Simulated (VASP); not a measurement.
# MnO (Manganosite) (Fm-3m) in VASP: settings compared

Aim: see how the results for MnO (Manganosite) move with the level of theory and the settings. Levels: PBE+U, PBEsol+U. Tasks: single point.

Program: VASP 6.6.1. These are calculated values, not measurements. Logs are shortened: lines on timing, memory, paths and dates and some standing lists are left out, and cuts for length are marked.

### Step 1. The crystal as given

The structure is cubic, space group Fm-3m (No. 225). The conventional cell has a = 4.446 Å, b = 4.446 Å, c = 4.446 Å, α = 90.00°, β = 90.00°, γ = 90.00°. Around Mn (site symmetry m-3m) lie 6 O at 2.22 Å. O (site symmetry m-3m) has 6 Mn at 2.22 Å as nearest neighbours.

### Step 2. Single point, PBE+U, collinear spin, typed start

Contents of INCAR:

```
PREC     = Accurate       # precision mode
ENCUT    = 520            # plane-wave cutoff, eV
EDIFF    = 1E-7           # SCF threshold, eV
ISMEAR   = -1             # smearing method
SIGMA    = 0.02           # smearing width, eV
LREAL    = F              # projectors in reciprocal space
LASPH    = T              # aspherical terms in the spheres
NELM     = 150            # most SCF steps
ALGO     = Normal         # electronic algorithm
ISIF     = 2              # what is computed and relaxed
LWAVE    = F              # write WAVECAR
LCHARG   = T              # write CHGCAR
ISPIN    = 2              # spin polarisation
MAGMOM   = 4.2 -4.2 0 0   # initial moments
LORBIT   = 11             # projections on sites
LMAXMIX  = 4              # l up to which the mixer works
LDAU     = T              # DFT+U
LDAUTYPE = 2            
LDAUL    = 2 -1           # shell
LDAUU    = 3.2 0          # U, eV
LDAUJ    = 0 0          
LDAUPRINT= 1            
GGA      = PE             # functional
LELF     = T              # ELF
LVHAR    = T            
NBANDS   = 31             # bands
```

Contents of KPOINTS:

```
regular mesh
0
Gamma
  10 5 10
```

Contents of POSCAR:

```
MnO
1.0
    0.0000000000      2.2230000000      2.2230000000
    4.4460000000      0.0000000000      4.4460000000
    4.4460000000      2.2230000000      2.2230000000
Mn O
2 2
Direct
    0.0000000000      0.0000000000      0.0000000000
    0.0000000000      0.5000000000      0.0000000000
    0.5000000000      0.0000000000      0.5000000000
    0.5000000000      0.5000000000      0.5000000000
```

Potentials or basis: VASP PAW PBE potentials, release 64 (Mn_pv, O).

On the command line:

```sh
> cat potpaw_PBE.64/Mn_pv/POTCAR potpaw_PBE.64/O/POTCAR > POTCAR
> mpirun -np 1 vasp_std > vasp.out
```

OUTCAR:

```text
PREC = Accurate
   ENCUT = 520
   EDIFF = 1E-7
   ISMEAR = -1
   LREAL = F
   LASPH = T
   NELM = 150
   ISIF = 2
   ISPIN = 2
   LORBIT = 11
   GGA = PE

 ion  position               nearest neighbor table
   1  0.000  0.000  0.000-   3 2.22   4 2.22   4 2.22   3 2.22   4 2.22   4 2.22   2 3.14   2 3.14
                             2 3.14   2 3.14   2 3.14   2 3.14   2 3.14   2 3.14
   2  0.000  0.500  0.000-   3 2.22   4 2.22   3 2.22   4 2.22   3 2.22   3 2.22   1 3.14   1 3.14
                             1 3.14   1 3.14   1 3.14   1 3.14   1 3.14   1 3.14
   3  0.500  0.000  0.500-   1 2.22   2 2.22   2 2.22   1 2.22   2 2.22   2 2.22
   4  0.500  0.500  0.500-   1 2.22   2 2.22   1 2.22   2 2.22   1 2.22   1 2.22

  LATTYP: Found a simple tetragonal cell.
 ALAT       =     3.1437967492
 C/A-ratio  =     1.4142135624

  Lattice vectors:

 A1 = (   0.0000000000,  -2.2230000000,   2.2230000000)
 A2 = (   0.0000000000,  -2.2230000000,  -2.2230000000)
 A3 = (   4.4460000000,   0.0000000000,   0.0000000000)

Analysis of symmetry for initial positions (statically):
=====================================================================
 Subroutine PRICEL returns following result:

  LATTYP: Found a face centered cubic cell.
 ALAT       =     4.4460000000
[... 12 lines left out ...]
 Subroutine GETGRP returns: Found 16 space group operations
 (whereof 16 operations were pure point group operations)
 out of a pool of 16 trial point group operations.

The static configuration has the point symmetry D_4h.

Analysis of symmetry for dynamics (positions and initial velocities):
=====================================================================
 Subroutine PRICEL returns following result:

  LATTYP: Found a face centered cubic cell.
 ALAT       =     4.4460000000
[... 12 lines left out ...]
 Subroutine GETGRP returns: Found 16 space group operations
 (whereof 16 operations were pure point group operations)
 out of a pool of 16 trial point group operations.

The dynamic configuration has the point symmetry D_4h.

Analysis of structural, dynamic, and magnetic symmetry:
=====================================================================
 Subroutine PRICEL returns following result:

  LATTYP: Found a face centered cubic cell.
 ALAT       =     4.4460000000
[... 12 lines left out ...]
 Subroutine GETGRP returns: Found 16 space group operations
 (whereof 16 operations were pure point group operations)
 out of a pool of 16 trial point group operations.

The overall configuration has the point symmetry D_4h.

 Subroutine INISYM returns: Found 16 space group operations
 (whereof 16 operations are pure point group operations),
 and found     2 'primitive' translations

----------------------------------------------------------------------------------------

                                     Primitive cell

  volume of cell :      21.9709

  direct lattice vectors                    reciprocal lattice vectors
     2.223000000 -2.223000000  0.000000000     0.224921278 -0.224921278  0.224921278
     0.000000000 -2.223000000 -2.223000000    -0.224921278 -0.224921278 -0.224921278
     2.223000000  0.000000000 -2.223000000     0.224921278  0.224921278 -0.224921278

  length of vectors
     3.143796749  3.143796749  3.143796749     0.389575080  0.389575080  0.389575080

  position of ions in fractional coordinates (direct lattice)
     0.000000000  0.000000000  0.000000000
     0.500000000  0.500000000  0.500000000

  ion indices of the primitive-cell ions
   primitive index   ion index
                 1           1
                 2           3

----------------------------------------------------------------------------------------

 KPOINTS: regular mesh

Automatic generation of k-mesh.
 Grid dimensions read from file:
 generate k-points for:   10    5   10

 Generating k-lattice:

[... 88 lines left out ...]
   U (eV)           for each species LDAUU =   3.2  0.0
   J (eV)           for each species LDAUJ =   0.0  0.0
   GGA     = PE    functional components
   LHFCALC =     F    Hartree Fock is set to
   AEXX    =    0.0000 exact exchange contribution
   IVDW    =     0    specifies the selected vdW correction
   LEPSILON=     F    determine dielectric tensor
   LRPA    =     F    only Hartree local field effects (RPA)
 spin polarized calculation
  energy-cutoff  :      520.00
  volume of cell :       43.94
 maximum number of plane-waves:      1208
   NGX = 11   NGY = 23   NGZ = 21

 number of electron      37.9999985 magnetization      -0.0000000

atom =   1  type =  1  l = 2

 onsite density matrix

spin component  1

  0.9308  0.0000  0.0000 -0.0000 -0.0000
  0.0000  0.9379  0.0000  0.0000  0.0000
  0.0000  0.0000  0.9747 -0.0000 -0.0002
 -0.0000  0.0000 -0.0000  0.9308  0.0000
 -0.0000  0.0000 -0.0002  0.0000  0.9750

spin component  2

  0.0231 -0.0000 -0.0000  0.0000 -0.0000
 -0.0000  0.0203 -0.0000  0.0000  0.0000
 -0.0000 -0.0000  0.0775  0.0000  0.0009
  0.0000  0.0000  0.0000  0.0231 -0.0000
 -0.0000  0.0000  0.0009 -0.0000  0.0765

 occupancies and eigenvectors

  o =  0.0203  v =  0.0000  0.0000  0.0000  0.0000  0.0000  0.0000 -1.0000  0.0000 -0.0000  0.0000      0.0000  0.0000  0.0000  0.0000  0.0000  0.0000  0.0000  0.0000  0.0000  0.0000
  o =  0.0231  v =  0.0000  0.0000  0.0000  0.0000  0.0000  1.0000  0.0000  0.0000  0.0000  0.0000      0.0000  0.0000  0.0000  0.0000  0.0000  0.0000  0.0000  0.0000  0.0000  0.0000
  o =  0.0231  v =  0.0000  0.0000  0.0000  0.0000  0.0000  0.0000 -0.0000  0.0000  1.0000  0.0000      0.0000  0.0000  0.0000  0.0000  0.0000  0.0000  0.0000  0.0000  0.0000  0.0000
  o =  0.0760  v =  0.0000  0.0000  0.0000  0.0000  0.0000  0.0000 -0.0000 -0.5000 -0.0000  0.8660      0.0000  0.0000  0.0000  0.0000  0.0000  0.0000  0.0000  0.0000  0.0000  0.0000
  o =  0.0780  v =  0.0000  0.0000  0.0000  0.0000  0.0000  0.0000  0.0000  0.8660  0.0000  0.5000      0.0000  0.0000  0.0000  0.0000  0.0000  0.0000  0.0000  0.0000  0.0000  0.0000
  o =  0.9308  v =  0.0000 -0.0000  0.0000 -1.0000  0.0000  0.0000  0.0000  0.0000  0.0000  0.0000      0.0000  0.0000  0.0000  0.0000  0.0000  0.0000  0.0000  0.0000  0.0000  0.0000
  o =  0.9308  v =  1.0000  0.0000  0.0000  0.0000  0.0000  0.0000  0.0000  0.0000  0.0000  0.0000      0.0000  0.0000  0.0000  0.0000  0.0000  0.0000  0.0000  0.0000  0.0000  0.0000
  o =  0.9379  v =  0.0000 -1.0000 -0.0000  0.0000  0.0000  0.0000  0.0000  0.0000  0.0000  0.0000      0.0000  0.0000  0.0000  0.0000  0.0000  0.0000  0.0000  0.0000  0.0000  0.0000
  o =  0.9746  v =  0.0000 -0.0000  0.8660  0.0000  0.5000  0.0000  0.0000  0.0000  0.0000  0.0000      0.0000  0.0000  0.0000  0.0000  0.0000  0.0000  0.0000  0.0000  0.0000  0.0000
  o =  0.9751  v =  0.0000  0.0000 -0.5000  0.0000  0.8660  0.0000  0.0000  0.0000  0.0000  0.0000      0.0000  0.0000  0.0000  0.0000  0.0000  0.0000  0.0000  0.0000  0.0000  0.0000

atom =   2  type =  1  l = 2

 onsite density matrix

spin component  1

  0.0231 -0.0000 -0.0000 -0.0000  0.0000
 -0.0000  0.0203  0.0000  0.0000 -0.0000
 -0.0000  0.0000  0.0775  0.0000  0.0009
 -0.0000  0.0000  0.0000  0.0231 -0.0000
  0.0000 -0.0000  0.0009 -0.0000  0.0765

spin component  2

  0.9308  0.0000  0.0000 -0.0000 -0.0000
  0.0000  0.9379  0.0000  0.0000  0.0000
  0.0000  0.0000  0.9747 -0.0000 -0.0002
 -0.0000  0.0000 -0.0000  0.9308  0.0000
 -0.0000  0.0000 -0.0002  0.0000  0.9750

 occupancies and eigenvectors

  o =  0.0203  v =  0.0000 -1.0000  0.0000 -0.0000 -0.0000  0.0000  0.0000  0.0000  0.0000  0.0000      0.0000  0.0000  0.0000  0.0000  0.0000  0.0000  0.0000  0.0000  0.0000  0.0000
  o =  0.0231  v =  0.0000  0.0000 -0.0000 -1.0000 -0.0000  0.0000  0.0000  0.0000  0.0000  0.0000      0.0000  0.0000  0.0000  0.0000  0.0000  0.0000  0.0000  0.0000  0.0000  0.0000
  o =  0.0231  v =  1.0000  0.0000  0.0000  0.0000  0.0000  0.0000  0.0000  0.0000  0.0000  0.0000      0.0000  0.0000  0.0000  0.0000  0.0000  0.0000  0.0000  0.0000  0.0000  0.0000
  o =  0.0760  v =  0.0000  0.0000  0.5000  0.0000 -0.8660  0.0000  0.0000  0.0000  0.0000  0.0000      0.0000  0.0000  0.0000  0.0000  0.0000  0.0000  0.0000  0.0000  0.0000  0.0000
  o =  0.0780  v =  0.0000  0.0000  0.8660 -0.0000  0.5000  0.0000  0.0000  0.0000  0.0000  0.0000      0.0000  0.0000  0.0000  0.0000  0.0000  0.0000  0.0000  0.0000  0.0000  0.0000
  o =  0.9308  v =  0.0000  0.0000  0.0000  0.0000  0.0000  0.0000  0.0000 -0.0000 -1.0000 -0.0000      0.0000  0.0000  0.0000  0.0000  0.0000  0.0000  0.0000  0.0000  0.0000  0.0000
  o =  0.9308  v =  0.0000  0.0000  0.0000  0.0000  0.0000  1.0000  0.0000  0.0000  0.0000  0.0000      0.0000  0.0000  0.0000  0.0000  0.0000  0.0000  0.0000  0.0000  0.0000  0.0000
  o =  0.9379  v =  0.0000  0.0000  0.0000  0.0000  0.0000  0.0000 -1.0000  0.0000 -0.0000  0.0000      0.0000  0.0000  0.0000  0.0000  0.0000  0.0000  0.0000  0.0000  0.0000  0.0000
  o =  0.9746  v =  0.0000  0.0000  0.0000  0.0000  0.0000  0.0000  0.0000  0.8660 -0.0000  0.5000      0.0000  0.0000  0.0000  0.0000  0.0000  0.0000  0.0000  0.0000  0.0000  0.0000
  o =  0.9751  v =  0.0000  0.0000  0.0000  0.0000  0.0000  0.0000  0.0000 -0.5000 -0.0000  0.8660      0.0000  0.0000  0.0000  0.0000  0.0000  0.0000  0.0000  0.0000  0.0000  0.0000

 number of electron      37.9999985 magnetization       0.0000000

 Free energy of the ion-electron system (eV)
  ---------------------------------------------------
  ext. energy  EPLUGINS =         0.00000000
  ---------------------------------------------------
  free energy    TOTEN  =       -31.33606700 eV

  energy without entropy =      -31.33606700  energy(sigma->0) =      -31.33606700

 E-fermi :   7.3743     XC(G=0): -11.8116

 val. band max:        7.0568608084   @ k =   0.5000   0.0000   0.0000
 cond. band min:       7.6648994765   @ k =   0.0000   0.0000   0.0000
 fundamental gap:      0.6080386681
 Fermi energy:         7.3743177092

 spin component 1

 k-point     1 :       0.0000    0.0000    0.0000
  band No.  band energies     occupation
      1     -42.9752      1.00000
      2     -42.9518      1.00000
      3     -42.9518      1.00000
      4     -38.0649      1.00000
      5     -38.0310      1.00000
      6     -38.0310      1.00000
[... 1625 lines left out ...]
     30      19.9037      0.00000
     31      21.0562      0.00000

 [... further k-points ...]
[... 5 lines left out ...]
  --------------------------------------------------------------------------------------
  -------------------------------------------------------------------------------------
  Total        1.2952547      1.5263598      1.5263598      0.0000000      0.0000000     -0.0000000
  in kB       47.2266777     55.6530691     55.6530691      0.0000000      0.0000000     -0.0000000
  external PRESSURE =      52.8442720 kB  Pullay stress =       0.0000000 kB

 VOLUME and BASIS-vectors are now :
 -----------------------------------------------------------------------------
  energy-cutoff  :      520.00
  volume of cell :       43.94
      direct lattice vectors                 reciprocal lattice vectors
     0.000000000  2.223000000  2.223000000    -0.224921278  0.224921278  0.224921278
     4.446000000  0.000000000  4.446000000     0.000000000 -0.224921278  0.224921278
     4.446000000  2.223000000  2.223000000     0.224921278  0.224921278 -0.224921278

 POSITION                                       TOTAL-FORCE (eV/Angst)
 -----------------------------------------------------------------------------------
      0.00000      0.00000      0.00000         0.000000     -0.000000     -0.000000
      2.22300      0.00000      2.22300         0.000000     -0.000000      0.000000
      2.22300      2.22300      2.22300         0.000000      0.000000      0.000000
      4.44600      2.22300      4.44600        -0.000000      0.000000      0.000000
 -----------------------------------------------------------------------------------
    total drift:                                0.000000     -0.000000     -0.000000

  FREE ENERGIE OF THE ION-ELECTRON SYSTEM (eV)
  ---------------------------------------------------
  free  energy   TOTEN  =       -31.3360670021 eV

  energy  without entropy=      -31.3360670008  energy(sigma->0) =      -31.33606700

 total charge

# of ion       s       p       d       tot
------------------------------------------
    1        0.208   6.184   4.950  11.342
    2        0.208   6.184   4.950  11.342
    3        1.556   3.451   0.000   5.006
    4        1.556   3.451   0.000   5.006
--------------------------------------------------
tot          3.527  19.270   9.900  32.697

 magnetization (x)

# of ion       s       p       d       tot
------------------------------------------
    1        0.033   0.033   4.519   4.585
    2       -0.033  -0.033  -4.519  -4.585
    3       -0.008  -0.048   0.000  -0.056
    4        0.008   0.048   0.000   0.056
--------------------------------------------------
tot          0.000   0.000   0.000   0.000
```

It took 1.7 min on 1 thread of Intel Xeon 6975P-C (Granite Rapids), shared host; peak memory 0.31 GiB.

Results:

- Free energy: -31.3361 eV
- Pressure: 5.3 GPa
- Band gap on the k mesh: 0.61 eV
- Net moment: 0.00 μB per cell
- Site moments: Mn +4.58, -4.58; O -0.06, +0.06 μB
- Valence electrons inside the program's atomic spheres: Mn 11.34; O 5.01

Eigenvalues of the final occupation matrices:
```tsv
site	spin	trace	eigenvalues
site 1 d	1	4.75	0.93 0.93 0.94 0.97 0.98
site 1 d	2	0.22	0.02 0.02 0.02 0.08 0.08
site 2 d	1	0.22	0.02 0.02 0.02 0.08 0.08
site 2 d	2	4.75	0.93 0.93 0.94 0.97 0.98
```

Caveat: an odd mesh through Γ misses points on the zone boundary, where band edges often lie.

### Step 3. Single point, PBEsol+U, collinear spin, twin_end start

Contents of INCAR:

```
ALGO     = Normal         # electronic algorithm
EDIFF    = 1E-7           # SCF threshold, eV
ENCUT    = 520            # plane-wave cutoff, eV
GGA      = PS             # functional
ISIF     = 2              # what is computed and relaxed
ISMEAR   = -1             # smearing method
ISPIN    = 2              # spin polarisation
LASPH    = True           # aspherical terms in the spheres
LCHARG   = True           # write CHGCAR
LDAU     = True           # DFT+U
LDAUJ    = 0 0          
LDAUL    = 2 -1           # shell
LDAUPRINT= 1            
LDAUTYPE = 2            
LDAUU    = 3.2 0          # U, eV
LELF     = True           # ELF
LMAXMIX  = 4              # l up to which the mixer works
LORBIT   = 11             # projections on sites
LREAL    = False          # projectors in reciprocal space
LVHAR    = True         
LWAVE    = False          # write WAVECAR
MAGMOM   = 4.66 -4.66 -0.07 0.07 # initial moments
NBANDS   = 31             # bands
NELM     = 150            # most SCF steps
PREC     = Accurate       # precision mode
SIGMA    = 0.02           # smearing width, eV
```

Contents of KPOINTS:

```
k-points
0
Gamma
  10 5 10
```

POSCAR is that of step 2.

Potentials or basis: VASP PAW PBE potentials, release 64 (Mn_pv, O).

On the command line:

```sh
> cat potpaw_PBE.64/Mn_pv/POTCAR potpaw_PBE.64/O/POTCAR > POTCAR
> mpirun -np 1 vasp_std > vasp.out
```

Wall time 1.8 min (1 thread of Intel Xeon 6975P-C (Granite Rapids), shared host); peak memory 0.31 GiB.

Results (log left out):

* Free energy: -32.9042 eV
* Pressure: -1.2 GPa
* Band gap on the k mesh: 0.49 eV
* Net moment: 0.00 μB per cell
* Site moments: Mn +4.58, -4.58; O -0.06, +0.06 μB
* Valence electrons inside the program's atomic spheres: Mn 11.35; O 4.98

Stress tensor (GPa, compression positive):
```
-1.69  0.00  0.00
 0.00 -0.88  0.00
 0.00  0.00 -0.88
```

Levels at points of the mesh, in eV from the valence-band top:
Spin up:
| k point | band 16 | band 17 | band 18 | band 19 | band 20 | band 21 | band 22 | band 23 |
| --- | --- | --- | --- | --- | --- | --- | --- | --- |
| (0.00, 0.00, 0.00) | -3.36 | -2.85 | -2.84 | -2.84 | 0.49 | 1.66 | 3.52 | 3.54 |
| (0.50, 0.00, 0.00) | -2.67 | -2.51 | -0.14 | 0.00 | 3.77 | 3.87 | 3.95 | 4.16 |
| (0.50, 0.00, 0.50) | -3.88 | -3.25 | -3.04 | -3.01 | 2.60 | 2.60 | 3.79 | 3.87 |
Spin down:
```tsv
k point	band 15	band 16	band 17	band 18	band 19	band 20	band 21	band 22	band 23	band 24
(0.00, 0.00, 0.00)	-3.56	-3.36	-2.85	-2.84	-2.84	0.49	1.66	3.52	3.54	3.54
(0.50, 0.00, 0.00)	-3.02	-2.67	-2.51	-0.14	0.00	3.77	3.87	3.95	4.16	4.50
(0.50, 0.00, 0.50)	-3.89	-3.88	-3.25	-3.04	-3.01	2.60	2.60	3.79	3.87	4.48
```

Eigenvalues of the final occupation matrices:
```tsv
site	spin	trace	eigenvalues
site 1 d	1	4.74	0.93 0.93 0.94 0.97 0.97
site 1 d	2	0.22	0.02 0.02 0.02 0.08 0.08
site 2 d	1	0.22	0.02 0.02 0.02 0.08 0.08
site 2 d	2	4.74	0.93 0.93 0.94 0.97 0.97
```

Caveat: the PAW data sets were made with another functional, which shifts forces and pressure a little; an odd mesh through Γ misses points on the zone boundary, where band edges often lie. The state reached can hang on the start; a lower one may exist.
